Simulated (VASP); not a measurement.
# Ag3Au (I4/mmm) in VASP: notebook, part 2 of 2

VASP 6.6.1.

## 3. Single point, LDA

INCAR

```
SYSTEM = Ag3Au
PREC     = Accurate       ! precision mode
ENCUT    = 520            ! plane-wave cutoff, eV
EDIFF    = 1E-6           ! SCF threshold, eV
ISMEAR   = -1             ! smearing method
SIGMA    = 0.05           ! smearing width, eV
LREAL    = .False.        ! projectors in reciprocal space
LASPH    = .True.         ! aspherical terms in the spheres
NELM     = 100            ! most SCF steps
ALGO     = Fast           ! electronic algorithm
ISIF     = 2              ! what is computed and relaxed
LWAVE    = .False.        ! write WAVECAR
LCHARG   = .True.         ! write CHGCAR
GGA      = CA             ! functional
LELF     = .True.         ! ELF
LVHAR    = .True.       
NBANDS   = 30             ! bands
```

KPOINTS

```
regular mesh
0
Gamma
  9 9 9
  0 0 0
```

POSCAR

```
Ag3Au
1.0
   -2.0595010000      2.0595010000      4.0976005200
    2.0595010000     -2.0595010000      4.0976005200
    2.0595010000      2.0595010000     -4.0976005200
Au Ag
1 3
Direct
    0.0000000000      0.0000000000      0.0000000000
    0.5000000000      0.5000000000      0.0000000000
    0.2500000000      0.7500000000      0.5000000000
    0.7500000000      0.2500000000      0.5000000000
```

Potentials or basis: VASP PAW LDA potentials, release 64 (Au, Ag).

Run with:

```bash
cat potpaw_LDA.64/Au/POTCAR potpaw_LDA.64/Ag/POTCAR > POTCAR
mpirun -np 1 vasp_std > vasp.out
```

OUTCAR:

```text
SYSTEM = Ag3Au
   PREC = Accurate
   ENCUT = 520
   EDIFF = 1E-6
   ISMEAR = -1
   LREAL = .False.
   LASPH = .True.
   NELM = 100
   ISIF = 2
   GGA = CA

 ion  position               nearest neighbor table
   1  0.000  0.000  0.000-   4 2.91   3 2.91   3 2.91   4 2.91   3 2.91   4 2.91   4 2.91   3 2.91
                             2 2.91   2 2.91   2 2.91   2 2.91
   2  0.500  0.500  0.000-   3 2.91   4 2.91   3 2.91   4 2.91   3 2.91   4 2.91   3 2.91   4 2.91
                             1 2.91   1 2.91   1 2.91   1 2.91
   3  0.250  0.750  0.500-   1 2.91   2 2.91   1 2.91   2 2.91   1 2.91   2 2.91   1 2.91   2 2.91
                             4 2.91   4 2.91   4 2.91   4 2.91
   4  0.750  0.250  0.500-   2 2.91   1 2.91   1 2.91   2 2.91   1 2.91   2 2.91   2 2.91   1 2.91
                             3 2.91   3 2.91   3 2.91   3 2.91

  LATTYP: Found a body centered tetragonal cell.
 ALAT       =     4.1190020000
 C/A-ratio  =     1.9896084149

  Lattice vectors:

 A1 = (  -2.0595010000,   2.0595010000,   4.0976005200)
 A2 = (   2.0595010000,  -2.0595010000,   4.0976005200)
 A3 = (   2.0595010000,   2.0595010000,  -4.0976005200)

Analysis of symmetry for initial positions (statically):
=====================================================================
 Subroutine PRICEL returns:
 Original cell was already a primitive cell.

 Routine SETGRP: Setting up the symmetry group for a
 body centered tetragonal supercell.

 Subroutine GETGRP returns: Found 16 space group operations
 (whereof 16 operations were pure point group operations)
 out of a pool of 16 trial point group operations.

The static configuration has the point symmetry D_4h.

Analysis of symmetry for dynamics (positions and initial velocities):
=====================================================================
 Subroutine PRICEL returns:
 Original cell was already a primitive cell.

 Routine SETGRP: Setting up the symmetry group for a
 body centered tetragonal supercell.

[... 121 lines left out ...]
   EMIN   =  10.00;   EMAX   =-10.00  energy-range for DOS
   EFERMI =   0.00;   METHOD = LEGACY
   ISMEAR =    -1;   SIGMA  =   0.05  broadening in eV -4-tet -1-fermi 0-gaus
   EFERMI_NEDOS =   21; number of points for ismear=-14 and -15
   IALGO  =     68    algorithm
   IMIX   =      4    mixing-type and parameters
     AMIX     =   0.40;   BMIX     =  1.00
     AMIX_MAG =   1.60;   BMIX_MAG =  1.00
  volume/ion in A,a.u.               =      17.38       117.29
  Fermi-wavevector in a.u.,A,eV,Ry     =   1.405577  2.656155 26.880290  1.975646
  Thomas-Fermi vector in A             =   2.528024
   LORBIT       =      0    0 simple, 1 ext, 2 COOP (PROOUT), +10 PAW based schemes
   GGA     = CA    functional components
   LHFCALC =     F    Hartree Fock is set to
   AEXX    =    0.0000 exact exchange contribution
   IVDW    =     0    specifies the selected vdW correction
   LEPSILON=     F    determine dielectric tensor
   LRPA    =     F    only Hartree local field effects (RPA)
 non-spin polarized calculation
 RMM-DIIS sequential band-by-band and
  energy-cutoff  :      520.00
  volume of cell :       69.52
 maximum number of plane-waves:      1891
 NGX is ok and might be reduce to    40
   NGX = 19   NGY = 19   NGZ = 19

 number of electron      44.0000001 magnetization

 Free energy of the ion-electron system (eV)
  ---------------------------------------------------
  ext. energy  EPLUGINS =         0.00000000
  ---------------------------------------------------
  free energy    TOTEN  =       -15.83220847 eV

  energy without entropy =      -15.82491290  energy(sigma->0) =      -15.82856069

 E-fermi :   8.0528     XC(G=0): -12.5728

 val. band max:        8.0426567398   @ k =  -0.2222  -0.4444   0.2222
 cond. band min:       8.0731302811   @ k =  -0.2222  -0.4444   0.1111
 fundamental gap:      0.0304735414
 Fermi energy:         8.0527670242

 k-point     1 :       0.0000    0.0000    0.0000
  band No.  band energies     occupation
      1      -0.1083      2.00000
      2       1.7277      2.00000
      3       1.8878      2.00000
      4       2.5298      2.00000
      5       2.5537      2.00000
      6       3.1361      2.00000
[... 781 lines left out ...]
     29      18.2893      0.00000
     30      18.5983      0.00000

 [... further k-points ...]
[... 5 lines left out ...]
  --------------------------------------------------------------------------------------
  -------------------------------------------------------------------------------------
  Total       -3.9342589     -3.9342589     -3.9838517      0.0000000     -0.0000000      0.0000000
  in kB      -90.6692231    -90.6692231    -91.8121426      0.0000000     -0.0000000      0.0000000
  external PRESSURE =     -91.0501963 kB  Pullay stress =       0.0000000 kB

 VOLUME and BASIS-vectors are now :
 -----------------------------------------------------------------------------
  energy-cutoff  :      520.00
  volume of cell :       69.52
      direct lattice vectors                 reciprocal lattice vectors
    -2.059501000  2.059501000  4.097600520     0.000000000  0.242777255  0.122022632
     2.059501000 -2.059501000  4.097600520     0.242777255  0.000000000  0.122022632
     2.059501000  2.059501000 -4.097600520     0.242777255  0.242777255  0.000000000

 POSITION                                       TOTAL-FORCE (eV/Angst)
 -----------------------------------------------------------------------------------
      0.00000      0.00000      0.00000         0.000000      0.000000      0.000000
      0.00000      0.00000      4.09760         0.000000      0.000000      0.000000
      2.05950      0.00000      2.04880        -0.000000      0.000000     -0.000000
      0.00000      2.05950      2.04880         0.000000     -0.000000     -0.000000
 -----------------------------------------------------------------------------------
    total drift:                               -0.000000     -0.000000      0.000000

  FREE ENERGIE OF THE ION-ELECTRON SYSTEM (eV)
  ---------------------------------------------------
  free  energy   TOTEN  =       -15.8322084749 eV

  energy  without entropy=      -15.8249129028  energy(sigma->0) =      -15.82856069
```

OSZICAR:

```text
N       E                     dE             d eps       ncg     rms          rms(c)
DAV:   1     0.293389695571E+03    0.29339E+03   -0.22615E+04  4508   0.144E+03
DAV:   2    -0.100995606380E+02   -0.30349E+03   -0.28809E+03  4772   0.332E+02
DAV:   3    -0.170596694810E+02   -0.69601E+01   -0.69137E+01  5160   0.556E+01
DAV:   4    -0.170917587026E+02   -0.32089E-01   -0.32086E-01  4764   0.375E+00
DAV:   5    -0.170920497525E+02   -0.29105E-03   -0.29105E-03  5190   0.388E-01    0.119E+01
RMM:   6    -0.158896319411E+02    0.12024E+01   -0.33043E+00  4500   0.117E+01    0.745E+00
RMM:   7    -0.158478937362E+02    0.41738E-01   -0.13794E-01  4583   0.219E+00    0.417E+00
RMM:   8    -0.158333997787E+02    0.14494E-01   -0.17427E-02  4583   0.879E-01    0.347E-01
RMM:   9    -0.158321892807E+02    0.12105E-02   -0.30277E-03  4699   0.319E-01    0.108E-01
RMM:  10    -0.158322178939E+02   -0.28613E-04   -0.53728E-04  4789   0.117E-01    0.747E-02
RMM:  11    -0.158322091020E+02    0.87919E-05   -0.11706E-04  4773   0.652E-02    0.187E-02
RMM:  12    -0.158322087374E+02    0.36460E-06   -0.11770E-05  4593   0.197E-02    0.120E-02
RMM:  13    -0.158322084749E+02    0.26252E-06   -0.31731E-06  3634   0.980E-03
   1 F= -.15832208E+02 E0= -.15828561E+02  d E =-.729557E-02
```

It used 300 s of CPU time on 1 thread of AMD EPYC 7R13 Processor (Zen 3), with other jobs on the host.

Results:

```yaml
Free_energy: -15.8322 eV
Pressure: -9.1 GPa
Band_gap_on_the_k_mesh: zero (bands 22 and 23 overlap by 4.38 eV)
```

Caveat: the cell stands under tension; spin-orbit coupling is left out, which moves the levels of the heavy elements.

The gap in the log of VASP goes by the Fermi energy; the results here count the filled bands.